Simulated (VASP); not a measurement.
# CdPt (P1) in VASP: single point with PBEsol

Aim: the single point of CdPt with PBEsol.

Program: VASP 6.6.1. These are calculated values, not measurements. Logs are shortened: lines on timing, memory, paths and dates and some standing lists are left out, and cuts for length are marked.

## Step 1: The cell of the first run

The typed cell holds 8 atoms: a = 5.858 Å, b = 5.858 Å, c = 3.872 Å, α = 90.00°, β = 90.00°, γ = 90.00°.

## Step 2: Single point, PBEsol

Contents of INCAR:

```
ALGO = Fast ; EDIFF = 1E-6
ENCUT = 520 ; GGA = PS
ISIF = 2 ; ISMEAR = 0
LASPH = T ; LCHARG = F
LREAL = F ; LWAVE = F
NBANDS = 54 ; NELM = 80
PREC = Accurate ; SIGMA = 0.05
```

Contents of KPOINTS:

```
k-points
0
Gamma
  3 3 4
```

Contents of POSCAR:

```
CdPt
1.0
    5.8576883785      0.0000000000      0.0000000000
    0.0000000000      5.8576883785      0.0000000000
    0.0000000000      0.0000000000      3.8718958841
Cd Pt
4 4
Direct
    0.4956969051      0.0024021421      0.0035737015
    0.5072014433      0.5017221488     -0.0111198755
    1.0030321896      0.0024668434     -0.0001658102
    0.9905834222      0.4851721048     -0.0042648358
    0.2446067301      0.2516395385      0.4948462090
    0.2497124984      0.7520348840      0.5055042952
    0.7551202307      0.2556527257      0.4972850659
    0.7518163677      0.7483622748      0.5081218759
```

Potentials or basis: VASP PAW PBE potentials, release 64 (Cd, Pt).

Launch:

```
cat potpaw_PBE.64/Cd/POTCAR potpaw_PBE.64/Pt/POTCAR > POTCAR
mpirun -np 1 vasp_std > vasp.out
```

OUTCAR:

```text
EDIFF = 1E-6
   ENCUT = 520
   GGA = PS
   ISIF = 2
   ISMEAR = 0
   LASPH = T
   LREAL = F
   NELM = 80
   PREC = Accurate

 ion  position               nearest neighbor table
   1  0.496  0.002  0.004-   5 2.81   6 2.82   6 2.83   8 2.85   7 2.86   5 2.86   8 2.88   3 2.89
                             7 2.89   2 2.93   2 2.93   3 2.97
   2  0.507  0.502  0.989-   8 2.76   7 2.79   6 2.82   4 2.83   7 2.84   5 2.86   8 2.86   5 2.89
                             6 2.90   1 2.93   1 2.93   4 3.03
   3  0.003  0.002  1.000-   5 2.79   6 2.81   5 2.82   4 2.83   8 2.83   7 2.83   6 2.84   7 2.85
                             8 2.87   1 2.89   1 2.97   4 3.03
   4  0.991  0.485  0.996-   7 2.73   7 2.74   5 2.80   5 2.80   8 2.81   3 2.83   2 2.83   8 2.88
                             6 2.89   6 2.94   2 3.03   3 3.03
   5  0.245  0.252  0.495-   3 2.79   4 2.80   4 2.80   1 2.81   3 2.82   2 2.86   1 2.86   7 2.87
                             2 2.89   6 2.93   6 2.93   7 2.99
   6  0.250  0.752  0.506-   3 2.81   2 2.82   1 2.82   1 2.83   3 2.84   4 2.89   2 2.90   8 2.92
                             5 2.93   5 2.93   4 2.94   8 2.94
   7  0.755  0.256  0.497-   4 2.73   4 2.74   2 2.79   3 2.83   2 2.84   3 2.85   1 2.86   5 2.87
                             8 2.89   1 2.89   8 2.97   5 2.99
   8  0.752  0.748  0.508-   2 2.76   4 2.81   3 2.83   1 2.85   2 2.86   3 2.87   4 2.88   1 2.88
                             7 2.89   6 2.92   6 2.94   7 2.97

  LATTYP: Found a simple tetragonal cell.
 ALAT       =     5.8576883785
 C/A-ratio  =     0.6609938313

  Lattice vectors:

 A1 = (   5.8576883785,   0.0000000000,   0.0000000000)
 A2 = (   0.0000000000,   5.8576883785,   0.0000000000)
 A3 = (   0.0000000000,   0.0000000000,   3.8718958841)

Analysis of symmetry for initial positions (statically):
=====================================================================
 Subroutine PRICEL returns:
 Original cell was already a primitive cell.

 Routine SETGRP: Setting up the symmetry group for a
 simple tetragonal supercell.

 Subroutine GETGRP returns: Found  1 space group operations
 (whereof  1 operations were pure point group operations)
 out of a pool of 16 trial point group operations.

The static configuration has the point symmetry C_1 .

Analysis of symmetry for dynamics (positions and initial velocities):
=====================================================================
 Subroutine PRICEL returns:
 Original cell was already a primitive cell.

 Routine SETGRP: Setting up the symmetry group for a
 simple tetragonal supercell.

 Subroutine GETGRP returns: Found  1 space group operations
 (whereof  1 operations were pure point group operations)
 out of a pool of 16 trial point group operations.

[... 118 lines left out ...]
   NUPDOWN=      -1.0000    fix difference up-down
   EMIN   =  10.00;   EMAX   =-10.00  energy-range for DOS
   EFERMI =   0.00;   METHOD = LEGACY
   ISMEAR =     0;   SIGMA  =   0.05  broadening in eV -4-tet -1-fermi 0-gaus
   EFERMI_NEDOS =   21; number of points for ismear=-14 and -15
   IALGO  =     68    algorithm
   IMIX   =      4    mixing-type and parameters
     AMIX     =   0.40;   BMIX     =  1.00
     AMIX_MAG =   1.60;   BMIX_MAG =  1.00
  volume/ion in A,a.u.               =      16.61       112.07
  Fermi-wavevector in a.u.,A,eV,Ry     =   1.427065  2.696761 27.708449  2.036514
  Thomas-Fermi vector in A             =   2.547274
   LORBIT       =      0    0 simple, 1 ext, 2 COOP (PROOUT), +10 PAW based schemes
   GGA     = PS    functional components
   LHFCALC =     F    Hartree Fock is set to
   AEXX    =    0.0000 exact exchange contribution
   IVDW    =     0    specifies the selected vdW correction
   LEPSILON=     F    determine dielectric tensor
   LRPA    =     F    only Hartree local field effects (RPA)
 non-spin polarized calculation
 RMM-DIIS sequential band-by-band and
 Gauss-broadening in eV      SIGMA  =   0.05
  energy-cutoff  :      520.00
  volume of cell :      132.85
 maximum number of plane-waves:      3598
 NGX is ok and might be reduce to    48
   NGX = 21   NGY = 21   NGZ = 15

 number of electron      88.0000002 magnetization

 Free energy of the ion-electron system (eV)
  ---------------------------------------------------
  ext. energy  EPLUGINS =         0.00000000
  ---------------------------------------------------
  free energy    TOTEN  =       -35.11580193 eV

  energy without entropy =      -35.10985747  energy(sigma->0) =      -35.11282970

 E-fermi :   6.8276     XC(G=0): -12.8451

 val. band max:        6.8106120680   @ k =   0.0000   0.0000   0.0000
 cond. band min:       6.8292550651   @ k =   0.0000   0.0000   0.0000
 fundamental gap:      0.0186429970
 Fermi energy:         6.8276282015

 k-point     1 :       0.0000    0.0000    0.0000
  band No.  band energies     occupation
      1      -3.0715      2.00000
      2      -2.9719      2.00000
      3      -2.8395      2.00000
      4      -2.5782      2.00000
      5      -2.4670      2.00000
      6      -2.4616      2.00000
[... 1072 lines left out ...]
     53      12.9029      0.00000
     54      13.8920      0.00000

------------------------ aborting loop because EDIFF is reached ----------------------------------------

  FORCE on cell =-STRESS in cart. coord.  units (eV):
  Direction    XX          YY          ZZ          XY          YZ          ZX
  --------------------------------------------------------------------------------------
  -------------------------------------------------------------------------------------
  Total        1.4620521      1.3398422      0.8780908     -0.0531087      0.0128149     -0.0278206
  in kB       17.6318233     16.1580165     10.5894602     -0.6404720      0.1545426     -0.3355060
  external PRESSURE =      14.7931000 kB  Pullay stress =       0.0000000 kB

 VOLUME and BASIS-vectors are now :
 -----------------------------------------------------------------------------
  energy-cutoff  :      520.00
  volume of cell :      132.85
      direct lattice vectors                 reciprocal lattice vectors
     5.857688378  0.000000000  0.000000000     0.170715807  0.000000000  0.000000000
     0.000000000  5.857688378  0.000000000     0.000000000  0.170715807  0.000000000
     0.000000000  0.000000000  3.871895884     0.000000000  0.000000000  0.258271408

 POSITION                                       TOTAL-FORCE (eV/Angst)
 -----------------------------------------------------------------------------------
      2.90364      0.01407      0.01384         0.301367     -0.019348     -0.035281
      2.97103      2.93893      3.82884        -0.663641      0.006957      0.392517
      0.01776      0.01445      3.87125        -0.259623     -0.563427      0.040552
      5.80253      2.84199      3.85538         0.751515      0.976597      0.174342
      1.43283      1.47403      1.91599         0.488732      0.135481      0.073087
      1.46274      4.40519      1.95726        -0.109120     -0.287814     -0.229228
      4.42326      1.49753      1.92544        -0.575127     -0.622640     -0.050697
      4.40391      4.38367      1.96739         0.065897      0.374194     -0.365293
 -----------------------------------------------------------------------------------
    total drift:                               -0.000124     -0.000137     -0.000211

  FREE ENERGIE OF THE ION-ELECTRON SYSTEM (eV)
  ---------------------------------------------------
  free  energy   TOTEN  =       -35.1158019264 eV

  energy  without entropy=      -35.1098574745  energy(sigma->0) =      -35.11282970
```

Run time: 86 s. Hardware: 1 thread of AMD EPYC 9R45 (Zen 5), shared host; peak memory 0.28 GiB.

What came out:

```yaml
Free_energy: -35.1158 eV
Pressure: 1.5 GPa
Largest_force: 1.245 eV/Å
Band_gap_on_the_k_mesh: zero (bands 44 and 45 overlap by 1.10 eV)
```

Forces on the atoms (eV/Å):
```
Cd   0.301 -0.019 -0.035
Cd  -0.664  0.007  0.393
Cd  -0.260 -0.563  0.041
Cd   0.752  0.977  0.174
Pt   0.489  0.135  0.073
Pt  -0.109 -0.288 -0.229
Pt  -0.575 -0.623 -0.051
Pt   0.066  0.374 -0.365
```

Caveat: the k points lie up to 0.41 Å⁻¹ apart, too coarse for converged energies and pressures of a metal; the atoms stand as in a frame of molecular dynamics; the PAW data sets were made with another functional, which shifts forces and pressure a little; spin-orbit coupling is left out, which moves the levels of the heavy elements.
